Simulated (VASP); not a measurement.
# ZrBr (P-3m1) in VASP: settings compared

ZrBr is run at these levels: PBEsol, PBEsol+D3(BJ); tasks: single point.

Everything below comes from runs of VASP 6.6.1. Logs are shortened: lines on timing, memory, paths and dates and some standing lists are left out, and cuts for length are marked.

### 1 The cell of the first run

Symmetry: P-3m1, No. 164, trigonal system. Conventional cell: a = 3.454 Å, b = 3.454 Å, c = 9.989 Å, α = 90.00°, β = 90.00°, γ = 120.00°. Zr (site symmetry 3m) has 3 Br at 2.78 Å and 9 Zr at 3.17 to 3.45 Å within 3.7 Å. Br (site symmetry 3m) has 3 Zr at 2.78 Å and 6 Br at 3.45 Å within 3.7 Å.

### 2 Single point, PBEsol

File INCAR:

```
PREC = Accurate ; ENCUT = 520
EDIFF = 1E-7 ; ISMEAR = -1
SIGMA = 0.08 ; LREAL = F
LASPH = T ; NELM = 100
ALGO = Normal ; ISIF = 2
LWAVE = F ; LCHARG = T
GGA = PS ; LELF = T
LVHAR = T ; NBANDS = 27
```

File KPOINTS:

```
Automatic mesh
0
Gamma
  12 12 4
```

File POSCAR:

```
ZrBr
1.0
    3.4543871541      0.0000000000      0.0000000000
   -1.7271935771      2.9915870300      0.0000000000
    0.0000000000      0.0000000000      9.9888638300
Zr Br
2 2
Direct
    0.6666666667      0.3333333333      0.6234827000
    0.3333333333      0.6666666667      0.3765173000
    0.6666666667      0.3333333333      0.1825814900
    0.3333333333      0.6666666667      0.8174185100
```

Potentials or basis: VASP PAW PBE potentials, release 64 (Zr_sv, Br).

Command:

```bash
$ cat potpaw_PBE.64/Zr_sv/POTCAR potpaw_PBE.64/Br/POTCAR > POTCAR
$ mpirun -np 1 vasp_std > vasp.out
```

OUTCAR:

```text
PREC = Accurate
   ENCUT = 520
   EDIFF = 1E-7
   ISMEAR = -1
   LREAL = F
   LASPH = T
   NELM = 100
   ISIF = 2
   GGA = PS

 ion  position               nearest neighbor table
   1  0.667  0.333  0.623-   4 2.78   4 2.78   4 2.78   2 3.17   2 3.17   2 3.17
   2  0.333  0.667  0.377-   3 2.78   3 2.78   3 2.78   1 3.17   1 3.17   1 3.17
   3  0.667  0.333  0.183-   2 2.78   2 2.78   2 2.78
   4  0.333  0.667  0.817-   1 2.78   1 2.78   1 2.78

  LATTYP: Found a hexagonal cell.
 ALAT       =     3.4543871541
 C/A-ratio  =     2.8916457202

  Lattice vectors:

 A1 = (   3.4543871541,   0.0000000000,   0.0000000000)
 A2 = (  -1.7271935771,   2.9915870300,   0.0000000000)
 A3 = (   0.0000000000,   0.0000000000,   9.9888638300)

Analysis of symmetry for initial positions (statically):
=====================================================================
 Subroutine PRICEL returns:
 Original cell was already a primitive cell.

 Routine SETGRP: Setting up the symmetry group for a
 hexagonal supercell.

 Subroutine GETGRP returns: Found 12 space group operations
 (whereof 12 operations were pure point group operations)
 out of a pool of 24 trial point group operations.

The static configuration has the point symmetry D_3d.

Analysis of symmetry for dynamics (positions and initial velocities):
=====================================================================
 Subroutine PRICEL returns:
 Original cell was already a primitive cell.

 Routine SETGRP: Setting up the symmetry group for a
 hexagonal supercell.

 Subroutine GETGRP returns: Found 12 space group operations
 (whereof 12 operations were pure point group operations)
 out of a pool of 24 trial point group operations.

The dynamic configuration has the point symmetry D_3d.

 Subroutine INISYM returns: Found 12 space group operations
 (whereof 12 operations are pure point group operations),
 and found     1 'primitive' translations

----------------------------------------------------------------------------------------

                                     Primitive cell

  volume of cell :     103.2259

  direct lattice vectors                    reciprocal lattice vectors
     3.454387154  0.000000000  0.000000000     0.289486950  0.167135368  0.000000000
    -1.727193577  2.991587030  0.000000000     0.000000000  0.334270737  0.000000000
     0.000000000  0.000000000  9.988863830     0.000000000  0.000000000  0.100111486

  length of vectors
     3.454387154  3.454387154  9.988863830     0.334270737  0.334270737  0.100111486

  position of ions in fractional coordinates (direct lattice)
     0.666666667  0.333333333  0.623482700
     0.333333333  0.666666667  0.376517300
     0.666666667  0.333333333  0.182581490
     0.333333333  0.666666667  0.817418510

  ion indices of the primitive-cell ions
   primitive index   ion index
                 1           1
                 2           2
                 3           3
                 4           4

----------------------------------------------------------------------------------------

 KPOINTS: Automatic mesh

Automatic generation of k-mesh.
 Grid dimensions read from file:
 generate k-points for:   12   12    4

 Generating k-lattice:

  Cartesian coordinates                     Fractional coordinates (reciprocal lattice)
     0.024123912  0.013927947  0.000000000     0.083333333  0.000000000  0.000000000
     0.000000000  0.027855895  0.000000000     0.000000000  0.083333333  0.000000000
     0.000000000  0.000000000  0.025027871     0.000000000  0.000000000  0.250000000

  Length of vectors
     0.027855895  0.027855895  0.025027871

  Shift w.r.t. Gamma in fractional coordinates (k-lattice)
     0.000000000  0.000000000  0.000000000

 Subroutine IBZKPT returns following result:
 ===========================================

 Found     69 irreducible k-points:

 Following reciprocal coordinates:
            Coordinates               Weight
  0.000000  0.000000  0.000000      1.000000
  0.083333  0.000000  0.000000      6.000000
  0.166667  0.000000  0.000000      6.000000
  0.250000  0.000000  0.000000      6.000000
  0.333333  0.000000  0.000000      6.000000
  0.416667  0.000000  0.000000      6.000000
[... 16 lines left out ...]
  0.166667  0.000000  0.250000      6.000000
  0.000000  0.166667  0.250000      6.000000
 [... further k-points ...]
   k-points           NKPTS =     69   k-points in BZ     NKDIM =     69   number of bands    NBANDS=     27
   number of dos      NEDOS =    301   number of ions     NIONS =      4
   total plane-waves  NPLWV =  62720
   dimension x,y,z NGX =    28 NGY =   28 NGZ =   80
   dimension x,y,z NGXF=    56 NGYF=   56 NGZF=  160
   ions per type =               2   2
   NGX,Y,Z   is equivalent  to a cutoff of  13.48, 13.48, 13.31 a.u.
   NGXF,Y,Z  is equivalent  to a cutoff of  26.95, 26.95, 26.63 a.u.
 SYSTEM =  unknown system
   PREC   = accura    normal or accurate (medium, high low for compatibility)
   ISTART =      0    job   : 0-new  1-cont  2-samecut
   ICHARG =      2    charge: 1-file 2-atom 10-const
   ISPIN  =      1    spin polarized calculation?
   LNONCOLLINEAR =      F non collinear calculations
   LSORBIT =      F    spin-orbit coupling
   LASPH  =      T    aspherical Exc in radial PAW
   ENCUT  =  520.0 eV  38.22 Ry    6.18 a.u.   6.42  6.42 18.57*2*pi/ulx,y,z
   NELM   =    100;   NELMIN=  2; NELMDL= -5     # of ELM steps
   EDIFF  = 0.1E-06   stopping-criterion for ELM
   LREAL  =      F    real-space projection
   EDIFFG = 0.1E-05   stopping-criterion for IOM
   NSW    =      0    number of steps for IOM
   IBRION =     -1    ionic relax: 0-MD 1-quasi-New 2-CG
   NFREE  =      0    steps in history (QN), initial steepest desc. (CG)
   ISIF   =      2    stress and relaxation
   ISYM   =      2    0-nonsym 1-usesym 2-fastsym
   POTIM  = 0.5000    time-step for ionic-motion
   TEBEG  =    0.0;   TEEND  =   0.0 temperature during run
   PSTRESS=    0.0 pullay stress
   NELECT =      38.0000    total number of electrons
   NUPDOWN=      -1.0000    fix difference up-down
   EMIN   =  10.00;   EMAX   =-10.00  energy-range for DOS
   EFERMI =   0.00;   METHOD = LEGACY
   ISMEAR =    -1;   SIGMA  =   0.08  broadening in eV -4-tet -1-fermi 0-gaus
   EFERMI_NEDOS =   21; number of points for ismear=-14 and -15
   IALGO  =     38    algorithm
   IMIX   =      4    mixing-type and parameters
     AMIX     =   0.40;   BMIX     =  1.00
     AMIX_MAG =   1.60;   BMIX_MAG =  1.00
  volume/ion in A,a.u.               =      25.81       174.15
  Fermi-wavevector in a.u.,A,eV,Ry     =   1.173293  2.217202 18.730001  1.376616
  Thomas-Fermi vector in A             =   2.309708
   LORBIT       =      0    0 simple, 1 ext, 2 COOP (PROOUT), +10 PAW based schemes
   GGA     = PS    functional components
   LHFCALC =     F    Hartree Fock is set to
   AEXX    =    0.0000 exact exchange contribution
   IVDW    =     0    specifies the selected vdW correction
   LEPSILON=     F    determine dielectric tensor
   LRPA    =     F    only Hartree local field effects (RPA)
 non-spin polarized calculation
  energy-cutoff  :      520.00
  volume of cell :      103.23
 maximum number of plane-waves:      2807
 NGX is ok and might be reduce to    28
   NGX = 13   NGY = 13   NGZ = 37

 number of electron      38.0000000 magnetization

 Free energy of the ion-electron system (eV)
  ---------------------------------------------------
  ext. energy  EPLUGINS =         0.00000000
  ---------------------------------------------------
  free energy    TOTEN  =       -25.81080872 eV

  energy without entropy =      -25.76427666  energy(sigma->0) =      -25.78754269

 E-fermi :   5.8582     XC(G=0):  -9.8601

 val. band max:        5.8550464267   @ k =   0.1667   0.0833   0.2500
 cond. band min:       5.8587948804   @ k =   0.1667   0.0833   0.5000
 fundamental gap:      0.0037484537
 Fermi energy:         5.8582284110

 k-point     1 :       0.0000    0.0000    0.0000
  band No.  band energies     occupation
      1     -43.2927      2.00000
      2     -43.2180      2.00000
      3     -21.6008      2.00000
      4     -21.1651      2.00000
      5     -21.1463      2.00000
      6     -21.1463      2.00000
[... 19 lines left out ...]
     26       8.8644      0.00000
     27       8.8644      0.00000

 k-point     2 :       0.0833    0.0000    0.0000
  band No.  band energies     occupation
      1     -43.2890      2.00000
      2     -43.2166      2.00000
      3     -21.5909      2.00000
      4     -21.2157      2.00000
      5     -21.1546      2.00000
      6     -21.1229      2.00000
[... 19 lines left out ...]
     26       8.7385      0.00000
     27       8.9640      0.00000

 k-point     3 :       0.1667    0.0000    0.0000
  band No.  band energies     occupation
      1     -43.2789      2.00000
      2     -43.2130      2.00000
      3     -21.5645      2.00000
      4     -21.3005      2.00000
      5     -21.1764      2.00000
      6     -21.1542      2.00000
[... 19 lines left out ...]
     26       8.8374      0.00000
     27       9.1979      0.00000

 k-point     4 :       0.2500    0.0000    0.0000
  band No.  band energies     occupation
      1     -43.2644      2.00000
      2     -43.2087      2.00000
      3     -21.5337      2.00000
      4     -21.3997      2.00000
      5     -21.2347      2.00000
      6     -21.2053      2.00000
[... 19 lines left out ...]
     26       9.0980      0.00000
     27       9.4447      0.00000
[... 516 lines left out ...]
      4     -21.2158      2.00000
      5     -21.1546      2.00000
      6     -21.1229      2.00000
[... 19 lines left out ...]
     26       8.7970      0.00000
     27       8.9678      0.00000

 k-point    23 :       0.1667    0.0000    0.2500
  band No.  band energies     occupation
      1     -43.2789      2.00000
      2     -43.2130      2.00000
      3     -21.5645      2.00000
      4     -21.3005      2.00000
      5     -21.1764      2.00000
      6     -21.1542      2.00000
[... 19 lines left out ...]
     26       8.9542      0.00000
     27       9.1929      0.00000

 k-point    24 :       0.0000    0.1667    0.2500
  band No.  band energies     occupation
      1     -43.2789      2.00000
      2     -43.2130      2.00000
      3     -21.5645      2.00000
      4     -21.3005      2.00000
      5     -21.1764      2.00000
      6     -21.1542      2.00000
[... 19 lines left out ...]
     26       8.9324      0.00000
     27       9.1987      0.00000

 [... further k-points ...]

------------------------ aborting loop because EDIFF is reached ----------------------------------------

  FORCE on cell =-STRESS in cart. coord.  units (eV):
  Direction    XX          YY          ZZ          XY          YZ          ZX
  --------------------------------------------------------------------------------------
  -------------------------------------------------------------------------------------
  Total       -1.9685120     -1.9685120     -1.4432350      0.0000000     -0.0000000      0.0000000
  in kB      -30.5534247    -30.5534247    -22.4005607      0.0000000     -0.0000000      0.0000000
  external PRESSURE =     -27.8358034 kB  Pullay stress =       0.0000000 kB

 VOLUME and BASIS-vectors are now :
 -----------------------------------------------------------------------------
  energy-cutoff  :      520.00
  volume of cell :      103.23
      direct lattice vectors                 reciprocal lattice vectors
     3.454387154  0.000000000  0.000000000     0.289486950  0.167135368  0.000000000
    -1.727193577  2.991587030  0.000000000     0.000000000  0.334270737  0.000000000
     0.000000000  0.000000000  9.988863830     0.000000000  0.000000000  0.100111486

 POSITION                                       TOTAL-FORCE (eV/Angst)
 -----------------------------------------------------------------------------------
      1.72719      0.99720      6.22788         0.000000     -0.000000      0.147502
     -0.00000      1.99439      3.76098        -0.000000      0.000000     -0.147502
      1.72719      0.99720      1.82378        -0.000000     -0.000000      0.274801
     -0.00000      1.99439      8.16508        -0.000000      0.000000     -0.274801
 -----------------------------------------------------------------------------------
    total drift:                                0.000000      0.000000      0.000000

  FREE ENERGIE OF THE ION-ELECTRON SYSTEM (eV)
  ---------------------------------------------------
  free  energy   TOTEN  =       -25.8108087201 eV

  energy  without entropy=      -25.7642766551  energy(sigma->0) =      -25.78754269
```

It took 6.3 min on 1 thread of Intel Xeon 8259CL, shared host; peak memory 0.34 GiB.

Results:

* Free energy: -25.8108 eV
* Pressure: -2.8 GPa
* Largest force: 0.275 eV/Å
* Band gap on the k mesh: zero (bands 19 and 20 overlap by 0.63 eV)

Forces on the atoms (eV/Å):
```
Zr   0.000  0.000  0.148
Zr   0.000  0.000 -0.148
Br   0.000  0.000  0.275
Br   0.000  0.000 -0.275
```

Stress tensor (GPa, compression positive):
```
-3.06  0.00  0.00
 0.00 -3.06  0.00
 0.00  0.00 -2.24
```

Caveat: the PAW data sets were made with another functional, which shifts forces and pressure a little; this functional lacks dispersion, which binds the layers, so the pressure and a relaxed spacing across them are unreliable.

### 3 Single point, PBEsol+D3(BJ)

File INCAR:

```
ALGO = Normal
EDIFF = 1E-7
ENCUT = 520
GGA = PS
ISIF = 2
ISMEAR = -1
IVDW = 12
LASPH = True
LCHARG = False
LREAL = False
LWAVE = False
NBANDS = 27
NELM = 60
PREC = Accurate
SIGMA = 0.08
```

File KPOINTS:

```
k-points
0
Gamma
  12 12 4
```

POSCAR is that of step 2.

Potentials or basis: VASP PAW PBE potentials, release 64 (Zr_sv, Br).

Command:

```bash
$ cat potpaw_PBE.64/Zr_sv/POTCAR potpaw_PBE.64/Br/POTCAR > POTCAR
$ mpirun -np 1 vasp_std > vasp.out
```

Run time: 6.4 min. Hardware: 1 thread of Intel Xeon 8259CL, shared host; peak memory 0.35 GiB.

The run converged. Its results:

* Free energy: -27.2626 eV
* Pressure: -5.1 GPa
* Largest force: 0.281 eV/Å
* Band gap on the k mesh: zero (bands 19 and 20 overlap by 0.63 eV)
* Dispersion energy per atom: -0.363 eV

Forces on the atoms (eV/Å):
```
Zr   0.000  0.000  0.142
Zr   0.000  0.000 -0.142
Br   0.000  0.000  0.281
Br   0.000  0.000 -0.281
```

Stress tensor (GPa, compression positive):
```
-5.37  0.00  0.00
 0.00 -5.37  0.00
 0.00  0.00 -4.54
```

Levels at points of the mesh, in eV from the Fermi level:
```
           k point  band 15  band 16  band 17  band 18  band 19  band 20  band 21  band 22  band 23  band 24
(0.00, 0.00, 0.00)    -2.79    -2.79    -2.50    -1.34     0.59     0.59     0.76     0.99     0.99     2.67
(0.50, 0.00, 0.00)    -3.71    -3.57    -1.65    -1.27    -1.14     0.72     1.33     3.10     3.17     3.67
(0.00, 0.00, 0.50)    -2.76    -2.76    -1.99    -1.72     0.59     0.59     0.79     0.97     0.97     2.68
(0.50, 0.00, 0.50)    -3.64    -3.64    -1.59    -1.41    -1.14     0.71     1.37     2.84     3.61     3.64
```

Caveat: the cell stands under tension; the PAW data sets were made with another functional, which shifts forces and pressure a little.
